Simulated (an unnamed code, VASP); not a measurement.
## Cs (bcc): VASP beside the unnamed code

Wanted: the spread between two codes on one cell, functional and k mesh. The cell is taken from a series of runs on this material, whose earlier steps may have relaxed, scaled, displaced or heated it; both programs get it as it stands.

Program: the unnamed code. Level of theory: plane waves, with VASP 6.6.1 beside it; r2SCAN0. Results are calculated unless marked as measured.

## 1. The starting structure

Symmetry: Im-3m, No. 229, cubic system. The conventional cell has a = 6.265 Å, b = 6.265 Å, c = 6.265 Å, α = 90.00°, β = 90.00°, γ = 90.00°.

Coordinates:

```xyz
1
Lattice="-3.1323 3.1323 3.1323 3.1323 -3.1323 3.1323 3.1323 3.1323 -3.1323" Properties=species:S:1:pos:R:3 pbc="T T T"
Cs    0.0000    0.0000    0.0000
```

## 2. VASP: single point, r2SCAN0

A single point takes one fixed geometry, so differences don't come from the geometry; what else differs is listed under the comparison.

Lines of VASP's logs that name or quote its potential files are left out.

The run reads the wave functions of an earlier VASP run, which isn't shown here.

INCAR

```
SYSTEM = Cs
PREC = Accurate
ENCUT = 400
EDIFF = 1E-06
NELM = 100
ISMEAR = -1
SIGMA = 0.05
LREAL = .FALSE.
ALGO = Normal
LHFCALC = .TRUE.
AEXX = 0.25
METAGGA = R2SCAN
LASPH = .TRUE.
NBANDS = 10
PRECFOCK = Fast
LORBIT = 11
LWAVE = .FALSE.
LCHARG = .FALSE.
KPAR = 8
ISIF = 2
```

POSCAR

```
Cs
1.0
   -3.1323392576      3.1323392576      3.1323392576
    3.1323392576     -3.1323392576      3.1323392576
    3.1323392576      3.1323392576     -3.1323392576
Cs
1
Direct
    0.0000000000      0.0000000000      0.0000000000
```

KPOINTS

```
Automatic mesh
0
Gamma
5 5 5
0 0 0
```

Potentials, in the order of the species: Cs_sv (PBE family, release 64).

Started as:

```console
mpirun -np 8 vasp_std
```

Numbers of over 12 decimals in the logs are rounded to 6 here.

The program printed:

```text
[banner, memory and clock lines left out]
running    8 mpi-ranks, on    1 nodes
 distrk:  each k-point on    1 cores,    8 groups
 distr:  one band on    1 cores,    1 groups

 POSCAR found type information on POSCAR Cs
 POSCAR found :  1 types and       1 ions
|                                                                             |
|           W    W    AA    RRRRR   N    N  II  N    N   GGGG   !!!           |
|           W    W   A  A   R    R  NN   N  II  NN   N  G    G  !!!           |
|           W    W  A    A  R    R  N N  N  II  N N  N  G       !!!           |
|           W WW W  AAAAAA  RRRRR   N  N N  II  N  N N  G  GGG   !            |
|           WW  WW  A    A  R   R   N   NN  II  N   NN  G    G                |
|           W    W  A    A  R    R  N    N  II  N    N   GGGG   !!!           |
|                                                                             |
|     For optimal performance we recommend to set                             |
|       NCORE = 2 up to number-of-cores-per-socket                            |
|     NCORE specifies how many cores store one orbital (NPAR=cpu/NCORE).      |
|     This setting can greatly improve the performance of VASP for DFT.       |
|     The default, NCORE=1 might be grossly inefficient on modern             |
|     multi-core architectures or massively parallel machines. Do your        |
|     Unfortunately you need to use the default for GW and RPA                |
|     calculations (for HF NCORE is supported but not extensively tested      |
|     yet).                                                                   |
|                                                                             |

|                                                                             |
|               ----> ADVICE to this user running VASP <----                  |
|                                                                             |
|     You enforced a specific xc type in the INCAR file but a different       |
|     [... a line on the potential file left out ...]
|     I HOPE YOU KNOW WHAT YOU ARE DOING!                                     |
|                                                                             |

 LDA part: xc-table for (None), standard interpolation
 found WAVECAR, reading the header
 POSCAR, INCAR and KPOINTS ok, starting setup
 FFT: planning ... GRIDC
 FFT: planning ... GRID_SOFT
 FFT: planning ... GRID
 reading WAVECAR
 the WAVECAR file was read successfully
 initial charge from wavefunction
 entering main loop
       N       E                     dE             d eps       ncg     rms          rms(c)
DAV:   1    -0.193264574503E+02   -0.19326E+02   -0.54993E-01   218   0.605E+00    0.886E-01
DAV:   2    -0.193296758704E+02   -0.32184E-02   -0.87633E-03   246   0.513E-01    0.581E-01
DAV:   3    -0.193291775134E+02    0.49836E-03   -0.13388E-03   232   0.223E-01    0.343E-01
DAV:   4    -0.193290433471E+02    0.13417E-03   -0.37817E-04   210   0.129E-01    0.198E-01
DAV:   5    -0.193290137197E+02    0.29627E-04   -0.10371E-04   212   0.729E-02    0.114E-01
DAV:   6    -0.193290098587E+02    0.38610E-05   -0.30069E-05   204   0.425E-02    0.659E-02
DAV:   7    -0.193290116043E+02   -0.17456E-05   -0.98854E-06   204   0.261E-02    0.382E-02
DAV:   8    -0.193290138651E+02   -0.22608E-05   -0.36658E-06   206   0.167E-02    0.222E-02
DAV:   9    -0.193290155753E+02   -0.17102E-05   -0.14970E-06   204   0.110E-02    0.129E-02
DAV:  10    -0.193290166932E+02   -0.11180E-05   -0.65233E-07   206   0.742E-03    0.761E-03
DAV:  11    -0.193290173847E+02   -0.69151E-06   -0.29607E-07   202   0.505E-03
   1 F= -.19329017E+02 E0= -.19323054E+02  d E =-.119269E-01
```

Parts of OUTCAR (step 2):

```text
ion  position               nearest neighbor table
   1  0.000  0.000  0.000-

  LATTYP: Found a body centered cubic cell.
 ALAT       =     6.2646785152

 Subroutine GETGRP returns: Found 48 space group operations
 (whereof 48 operations were pure point group operations)

The static configuration has the point symmetry O_h .

 Found     10 irreducible k-points:

   k-points           NKPTS =     10   k-points in BZ     NKDIM =    125   number of bands    NBANDS=     10

   dimension x,y,z NGX =    36 NGY =   36 NGZ =   36
   dimension x,y,z NGXF=    72 NGYF=   72 NGZF=   72

   ENCUT  =  400.0 eV  29.40 Ry    5.42 a.u.   8.85  8.85  8.85*2*pi/ulx,y,z

   NELECT =       9.0000    total number of electrons

 k-points in reciprocal lattice and weights: Automatic mesh
   0.00000000  0.00000000  0.00000000       0.008
   0.20000000  0.00000000  0.00000000       0.096
   0.40000000  0.00000000  0.00000000       0.096
   0.20000000  0.20000000  0.00000000       0.192
   0.40000000  0.20000000  0.00000000       0.192
   0.20000000  0.20000000  0.20000000       0.064
  -0.20000000  0.20000000  0.20000000       0.048
  -0.40000000  0.40000000  0.20000000       0.192
  -0.40000000 -0.40000000  0.20000000       0.064
  -0.40000000  0.40000000  0.40000000       0.048

  exchange ACFDT corr.  =         0.00000000  see jH, gK, PRB 81, 115126

 average (electrostatic) potential at core
       1 -51.9754

 E-fermi :   0.5064

 k-point     1 :       0.0000    0.0000    0.0000
  band No.  band energies     occupation
      1     -26.6858      2.00000
      2     -12.1475      2.00000
      3     -12.1475      2.00000
      4     -12.1475      2.00000
      5      -2.0129      2.00000
      6       3.7584      0.00000
      7       3.7585      0.00000
      8       3.7585      0.00000
      9       4.6187      0.00000
     10       4.6187      0.00000

 k-point     2 :       0.2000    0.0000    0.0000
  band No.  band energies     occupation
      1     -26.6839      2.00000
      2     -12.1900      2.00000
      3     -12.1607      2.00000
      4     -12.1474      2.00000
      5      -1.4890      2.00000
      6       3.0828      0.00000
      7       3.3212      0.00000
      8       4.1919      0.00000
      9       4.4053      0.00000
     10       4.5433      0.00000

 k-point     3 :       0.4000    0.0000    0.0000
  band No.  band energies     occupation
      1     -26.6807      2.00000
      2     -12.2552      2.00000
      3     -12.1816      2.00000
      4     -12.1472      2.00000
      5      -0.1189      1.99999
      6       1.8614      0.00000
      7       2.8585      0.00000
      8       4.5296      0.00000
      9       4.8266      0.00000
     10       5.4221      0.00000

  Total       -0.0078680     -0.0078680     -0.0078680     -0.0000000     -0.0000000     -0.0000000
  in kB       -0.1025432     -0.1025432     -0.1025432     -0.0000000     -0.0000000     -0.0000000
  external PRESSURE =      -0.1025432 kB  Pullay stress =       0.0000000 kB

  energy-cutoff  :      400.00
  volume of cell :      122.93
      direct lattice vectors                 reciprocal lattice vectors
    -3.132339258  3.132339258  3.132339258     0.000000000  0.159625110  0.159625110
     3.132339258 -3.132339258  3.132339258     0.159625110  0.000000000  0.159625110
     3.132339258  3.132339258 -3.132339258     0.159625110  0.159625110  0.000000000

 POSITION                                       TOTAL-FORCE (eV/Angst)
 -----------------------------------------------------------------------------------
      0.00000      0.00000      0.00000        -0.000000     -0.000000      0.000000
 -----------------------------------------------------------------------------------
    total drift:                               -0.000000     -0.000000     -0.000000

  FREE ENERGIE OF THE ION-ELECTRON SYSTEM (eV)
  ---------------------------------------------------
  free  energy   TOTEN  =       -19.3290173847 eV

  energy  without entropy=      -19.3170904384  energy(sigma->0) =      -19.32305391

 total charge
# of ion       s       p       d       tot
------------------------------------------
    1        2.105   4.722   0.006   6.833

[... 3 further parts left out ...]
```

The run ends at a pressure of -0.01 GPa.

## 3. The unnamed code: single point, r2SCAN0

The unnamed code runs on its default PAW (the set named soft_2) files.

The same cell, functional, mesh and smearing now go to the unnamed code.

input.yaml

```yaml
crystal:
  lattice:
    - [-3.1323392576, 3.1323392576, 3.1323392576]
    - [3.1323392576, -3.1323392576, 3.1323392576]
    - [3.1323392576, 3.1323392576, -3.1323392576]
  atoms:
    - { symbol: Cs, position: [0.0, 0.0, 0.0] }
basis:
  ecutwfc: 500
  xc_grid: 2
hamiltonian:
  xc: r2scan0
kpoints:
  mp_grid: { grid: [5, 5, 5] }
scf:
  occupations: { method: fermi_dirac, width: 0.05 }
  max_iter: 150
output:
  forces: true
  stress: true
checkpoint:
  write: "../Cs.r2scan0.run"
  compress: false
  write_wavefunctions: false
  write_every: 100000
```

Started as:

```console
dft run input.yaml --threads 8 --pin off --max-ram 13189MiB --backend cpu --events-out ev --progress --plain --runs-dir out
```

The program printed:

```text
Warning: output.stress: scf.convergence.dr2_threshold = 1e-7 eV (the SCF's general default) is looser than the 1e-10 eV advised for a printed stress (1e-10 eV for each atom of the cell: 1). What an SCF threshold leaves in a stress goes as its square root, and in the free energy as the threshold itself, and one threshold admits the most on a small cell: [figures from the program's tests cut] Set scf.convergence.dr2_threshold to 1e-10 eV or tighter. The threshold is an SCF's pass mark: one that does not reach it within its budget of iterations ends unconverged, or closes short of it on a stop that the run arms, and scf.convergence.dr2_threshold's page says what that costs each kind of run
Warning: output.stress: scf.exx.energy_threshold = 1e-6 eV is looser than the 1e-8 eV advised for a stress under a hybrid functional (1e-8 eV for each atom of the cell: 1). Every SCF of the exchange loop can meet its threshold on dr2 while the loop round them stops early: no threshold on dr2 bounds what that leaves in the stress. Set scf.exx.energy_threshold to 1e-8 eV or tighter. The threshold is the loop's pass mark: a loop that does not reach it within its budget of cycles ends unconverged, and scf.exx.energy_threshold's page has the law
Engine: dft, aarch64-unknown-linux-gnu
Pseudopotentials: kind: paw
Pseudopotential: Cs, paw, valence charge 9, recommended cutoff 500 eV (meta_gga), Cs.paw
Functional definition: r2SCAN0
  parameter a = 0.25
  parameter k0 = 0.174
  parameter k1 = 0.065
  parameter a1 = 4.9479
  exchange = (1 - a)*r2scan_x(k0 = k0, k1 = k1, a1 = a1) + a*exact_x
  correlation = r2scan_c
Crystal: 1 atoms, lattice volume = 122.932 Å³
Basis set: ecut = 500 eV, 3103 PW (Γ), exchange–correlation on 80×80×80 points (8 copies of the dense FFT grid, shifted against one another)
Bands: 9, of which v1, the nominal top of the filled ones, is band 5 counted from 1 (4 counted from 0)
Symmetry: 48 space group operations
Space group: Im-3m (ITA 229), of the structure as read, at distance tolerance 5.0e-5 Å
k-points: 10 of 125
Non-local potential: Cs, projectors of the file, l = 0: 3, l = 1: 2, l = 2: 2, l = 3: 2
PAW form: soft (Blöchl's): semilocal exchange-correlation on the pseudo side does not see the compensation charge
PAW frozen core: Cs, regenerated for the run's functional, and the local potential with it (the file was generated under x = pbe(κ = 0.804, μ = 0.219515), c = pbe(β = 0.066725))
PAW one-centre angular grid: Cs, 302 points (default); XC on 160 Gauss nodes
Initial density: superposition of atomic densities (neutral atoms: chi_scale 0, normalization atom), corrected by the library's trained network
Initial wavefunctions: pseudopotential atomic-orbital guess
Functional: x = r2scan, c = r2scan; τ floored in thin density (d = 2e-4 eV/Å³), warm-up for x = 0.75 r2scan + 0.25 exact, c = r2scan; τ floored in thin density (d = 2e-4 eV/Å³)
SCF iter   1: F=—  HF=-5685.934768 eV  |F-HF|=—  |Δ(HF+E_count)|=         —  Δρ=2.03e-3  dr2=5.16e-3  dr2_τ=1.58e-4  ethr=1.77e-3  ⟨swp⟩=14.4  Hψ=665  notcnv=1
preconditioner: auto → none  [insulator: Δε(μ)=0.326 eV  Ē_g=2.912 eV  σ=0.050 eV  W_gap=0.68  n_scr=12 (ndim 8)  ℏωp=3.3 eV  f_vac=0.000  D(μ)=1.67/eV (n_scr^D=12)]
SCF iter   2: F=—  HF=-5685.935574 eV  |F-HF|=—  |Δ(HF+E_count)|=   8.05e-4  Δρ=8.92e-4  dr2=6.26e-4  dr2_τ=6.12e-5  ethr=5.73e-5  ⟨swp⟩=5.2  Hψ=310  notcnv=0  defer=10
iter 3 solved again at ethr=5.09e-7 eV; its pass at ethr=6.95e-6 eV (dr2=4.59e-5 eV) is discarded
SCF iter   3: F=—  HF=-5685.936359 eV  |F-HF|=—  |Δ(HF+E_count)|=   7.85e-4  Δρ=2.31e-4  dr2=4.74e-5  dr2_τ=6.54e-6  ethr=5.09e-7  ⟨swp⟩=3.2  Hψ=415  notcnv=0  defer=1
SCF iter   4: F=—  HF=-5685.936458 eV  |F-HF|=—  |Δ(HF+E_count)|=   9.86e-5  Δρ=1.98e-5  dr2=3.30e-7  dr2_τ=5.45e-8  ethr=5.09e-7  ⟨swp⟩=3.8  Hψ=199  notcnv=0
SCF iter   5: F=—  HF=-5685.936458 eV  |F-HF|=—  |Δ(HF+E_count)|=   8.55e-7  Δρ=3.08e-6  dr2=1.17e-8  dr2_τ=7.67e-10  ethr=3.67e-9  ⟨swp⟩=5.0  Hψ=209  notcnv=0
SCF iter   6: F=-5685.936458 eV  HF=-5685.936458 eV  |F-HF|=3.85e-9  |Δ(HF+E_count)|=   2.58e-8  Δρ=5.23e-7  dr2=4.04e-10  dr2_τ=1.50e-11  ethr=1.30e-10  ⟨swp⟩=4.4  Hψ=219  notcnv=0
SCF 1 converged in 6 iterations: F = -5685.936458 eV  dr2 = 4.04e-10
  greatest PAW one-centre occupation: 0.916 electrons in one spin orbital (limit 2), on the Cs atom at site 0 (counted from 0), in its partial waves of l = 0
Initial density: handed on by an earlier stage of this run
Initial wavefunctions: those handed on with the density
Functional: x = 0.75 r2scan + 0.25 exact, c = r2scan; τ floored in thin density (d = 2e-4 eV/Å³)
Frozen-core exchange: fock
iter 1 solved again at ethr=1.39e-6 eV; its pass at ethr=1.00e-1 eV (dr2=1.25e-4 eV) is discarded
SCF iter   1: F=—  HF=-5686.202272 eV  |F-HF|=—  |Δ(HF+E_count)|=         —  Δρ=4.43e-4  dr2=1.24e-4  dr2_τ=1.93e-5  ethr=1.39e-6  ⟨swp⟩=10.3  Hψ=664  notcnv=0
preconditioner: auto → none  [insulator: Δε(μ)=0.623 eV  Ē_g=3.786 eV  σ=0.050 eV  W_gap=0.69  n_scr=12 (ndim 8)  ℏωp=3.3 eV  f_vac=0.000  D(μ)=1.65/eV (n_scr^D=12)]
SCF iter   2: F=—  HF=-5686.202297 eV  |F-HF|=—  |Δ(HF+E_count)|=   2.46e-5  Δρ=2.28e-4  dr2=5.37e-5  dr2_τ=2.04e-5  ethr=9.83e-7  ⟨swp⟩=2.6  Hψ=142  notcnv=0
SCF iter   3: F=—  HF=-5686.202324 eV  |F-HF|=—  |Δ(HF+E_count)|=   2.71e-5  Δρ=2.58e-5  dr2=3.60e-5  dr2_τ=2.19e-7  ethr=1.95e-7  ⟨swp⟩=3.1  Hψ=182  notcnv=0
SCF iter   4: F=—  HF=-5686.202717 eV  |F-HF|=—  |Δ(HF+E_count)|=   3.93e-4  Δρ=1.72e-5  dr2=1.67e-6  dr2_τ=5.04e-9  ethr=3.66e-9  ⟨swp⟩=6.8  Hψ=427  notcnv=0  defer=4
SCF iter   5: F=—  HF=-5686.202717 eV  |F-HF|=—  |Δ(HF+E_count)|=   2.82e-9  Δρ=3.27e-6  dr2=1.20e-6  dr2_τ=2.38e-9  ethr=3.66e-9  ⟨swp⟩=3.4  Hψ=205  notcnv=0  defer=2
SCF iter   6: F=-5686.202727 eV  HF=-5686.202727 eV  |F-HF|=1.56e-9  |Δ(HF+E_count)|=   1.02e-5  Δρ=3.63e-6  dr2=2.06e-8  dr2_τ=6.00e-10  ethr=2.08e-10  ⟨swp⟩=6.3  Hψ=396  notcnv=0  defer=10
SCF 2 converged in 6 iterations: F = -5686.202727 eV  dr2 = 2.06e-8
  greatest PAW one-centre occupation: 0.923 electrons in one spin orbital (limit 2), on the Cs atom at site 0 (counted from 0), in its partial waves of l = 0
hybrid outer 1: dexx = +5.154e-4 eV, tail = 2.51e-6 eV
Frozen-core exchange: fock
SCF iter   1: F=—  HF=-5686.202754 eV  |F-HF|=—  |Δ(HF+E_count)|=         —  Δρ=1.49e-5  dr2=1.22e-6  dr2_τ=2.59e-8  ethr=1.40e-7  ⟨swp⟩=5.1  Hψ=223  notcnv=0
preconditioner: auto → none  [insulator: Δε(μ)=0.624 eV  Ē_g=3.795 eV  σ=0.050 eV  W_gap=0.69  n_scr=12 (ndim 8)  ℏωp=3.3 eV  f_vac=0.000  D(μ)=1.65/eV (n_scr^D=12)]
SCF iter   2: F=—  HF=-5686.202755 eV  |F-HF|=—  |Δ(HF+E_count)|=   5.34e-8  Δρ=3.36e-6  dr2=1.03e-6  dr2_τ=2.35e-9  ethr=2.55e-9  ⟨swp⟩=3.3  Hψ=186  notcnv=0
SCF iter   3: F=—  HF=-5686.202771 eV  |F-HF|=—  |Δ(HF+E_count)|=   1.69e-5  Δρ=4.26e-6  dr2=5.38e-8  dr2_τ=1.56e-9  ethr=2.18e-10  ⟨swp⟩=5.0  Hψ=250  notcnv=0  defer=4
SCF iter   4: F=—  HF=-5686.202771 eV  |F-HF|=—  |Δ(HF+E_count)|=   2.09e-8  Δρ=2.63e-6  dr2=1.46e-8  dr2_τ=7.12e-10  ethr=2.18e-10  ⟨swp⟩=3.1  Hψ=189  notcnv=0
SCF iter   5: F=-5686.202771 eV  HF=-5686.202771 eV  |F-HF|=7.15e-10  |Δ(HF+E_count)|=   1.37e-9  Δρ=4.84e-7  dr2=1.18e-8  dr2_τ=5.96e-11  ethr=3.60e-11  ⟨swp⟩=3.5  Hψ=239  notcnv=0  defer=1
SCF 3 converged in 5 iterations: F = -5686.202771 eV  dr2 = 1.18e-8
  Residual-converged pass: ⟨swp⟩=2.9  Hψ=171  notcnv=0  max |occ|·‖R‖ = 2.4e-6 eV (tolerance 2.4e-6 eV)  dr2=1.18e-8  dr2_τ=6.42e-11  dr2_onsite=5.24e-11  max |Δocc| = 3.7e-14
hybrid outer 2: dexx = +7.838e-8 eV, tail = 2.50e-8 eV, Δε = 6.64e-4 eV (about 6.47e-5 eV left of the loop's levels)
hybrid SCF converged: 2 outer / 11 inner (+6 warm-up), last move |dexx| = 7.84e-8 eV, tail = 2.50e-8 eV
Stability not checked: this state was not tested for a lower state beside it, because the functional holds exact exchange (a hybrid, or Hartree-Fock), whose exchange loop this test does not read (fock_operator; see scf.lower_state_search)
Free energy (F): -5686.202772 eV
Frozen-core exchange: fock
Harris-Foulkes:  -5686.202772 eV  (|F-HF|=7.15e-10)
Internal energy: -5686.190844 eV  (E = F + TS)
E sigma→0 (E₀):  -5686.196808 eV
Entropy (-TS):   -0.011928 eV (-11.928 meV/atom)
Fermi energy:    2.162057 eV
--- Per-component energies (eV) ---
  E_band       = -112.072195
  E_kinetic    = 140.514092
  E_local      = -405.056361  (includes V_loc(G=0)·N_el)
  E_nonlocal   = 29.642457
  E_hartree    = 142.082693
  E_xc         = -124.802394
  E_vxc        = -103.421720  (∫ρ·V_xc dr)
  E_exx        = -19.114041  (= α·E_x^exact, valence–valence)
  E_paw        = -5110.592870  (= ΣΔE_a)
  E_vpaw       = -24.068451  (= ΣTr[D̂ρ^β])
  E_aug_tail   = -0.000000  (compensation charges beyond the density's cutoff)
  E_vtau       = 4.380856  (kinetic-family band-sum trace: ∫τ·v_τ [+ j·A + Jᵃ·Aᵃ] dr)
  E_ewald      = -338.780145
  E_core_change = -0.084275  (= ΣΔE_core)
  E_smearing   = -0.011928  (= −TS)
  E_closure    = 0.000001  (closes the sum)
  Σ components = -5686.202772   (vs F -5686.202772, Δ=0.00e0)
--- Forces (eV/Å), atoms counted from 1 ---
  atom   1  Cs     0.00000000    -0.00000000    -0.00000000
  max |Σ_I F_I| component: 3.29e-32 eV/Å
--- Stress (GPa, compression-positive) ---
        0.023839       0.000000      -0.000000
       -0.000000       0.023839       0.000000
       -0.000000       0.000000       0.023839
  P = ⅓ Tr σ = 0.0238 GPa (0.238 kbar)
--- Band table (eV; the first three rows and the last of 10) ---
  k-point 0: bands = ["-24.9988", "-10.4832", "-10.4832", "-10.4832", "-0.3347", "5.4133", "5.4133"]
  k-point 1: bands = ["-24.9968", "-10.5259", "-10.4965", "-10.4832", "0.1645", "4.7350", "4.9747"]
  k-point 2: bands = ["-24.9936", "-10.5913", "-10.5175", "-10.4829", "1.5769", "3.5141", "4.5137"]
  k-point 9: bands = ["-24.9895", "-10.5646", "-10.5568", "-10.5568", "3.0362", "3.4089", "5.2497"]
  guard bands above this table: 2 of the run's 9 bands. The solve was not asked for them (output.publish_guard_bands: true or output.eigenvalues: true publishes all)
```

Run time: 59 s. Hardware: 8 threads of Arm Neoverse N1, overloaded host.

In the SCF lines HF is the Harris–Foulkes energy and dr2 the Hartree energy of the density residual, in eV; the loop may stop once dr2 is under the threshold and the program's other checks hold. Hψ counts applications of the Hamiltonian.

The run ends at a pressure of 0.02 GPa.

## 4. Side by side

Known differences besides the potentials themselves: exact exchange at q = 0 is treated differently, which shows on coarse meshes; VASP keeps PBE cores, the unnamed code makes them for the functional; the cutoff is 500 eV in the unnamed code and 400 eV in VASP; VASP takes a coarser grid for exact exchange (PRECFOCK = Fast). Total energies have different zeros and are not compared.

The two programs side by side:

```tsv
quantity	unnamed code	VASP	difference
pressure (GPa)	0.02	-0.01	+0.03
```

## 5. Summary of results

```
difference in pressure (single point, r2SCAN0) : 0.034 GPa
```

In words: The difference in pressure is 0.034 GPa (single point, r2SCAN0), within the 1 GPa picked in this series as the mark of a large difference. How closely two codes agree says nothing of how well the functional describes the real material.

[Lines on the potential files, build, host, timing and source positions are cut from VASP's logs without a mark.]

[Logs are printed without paths, hosts, clocks, repeated set-up lines and the standing remarks that a program may print on its own settings, such as how far it seeks lower states.]

[Hosts, paths, dates, database ids (printed as entryN), source tags and the programs' standing remarks are cut or masked in the printed files.]

[VASP runs that did not converge can be left out without a line of their own.]
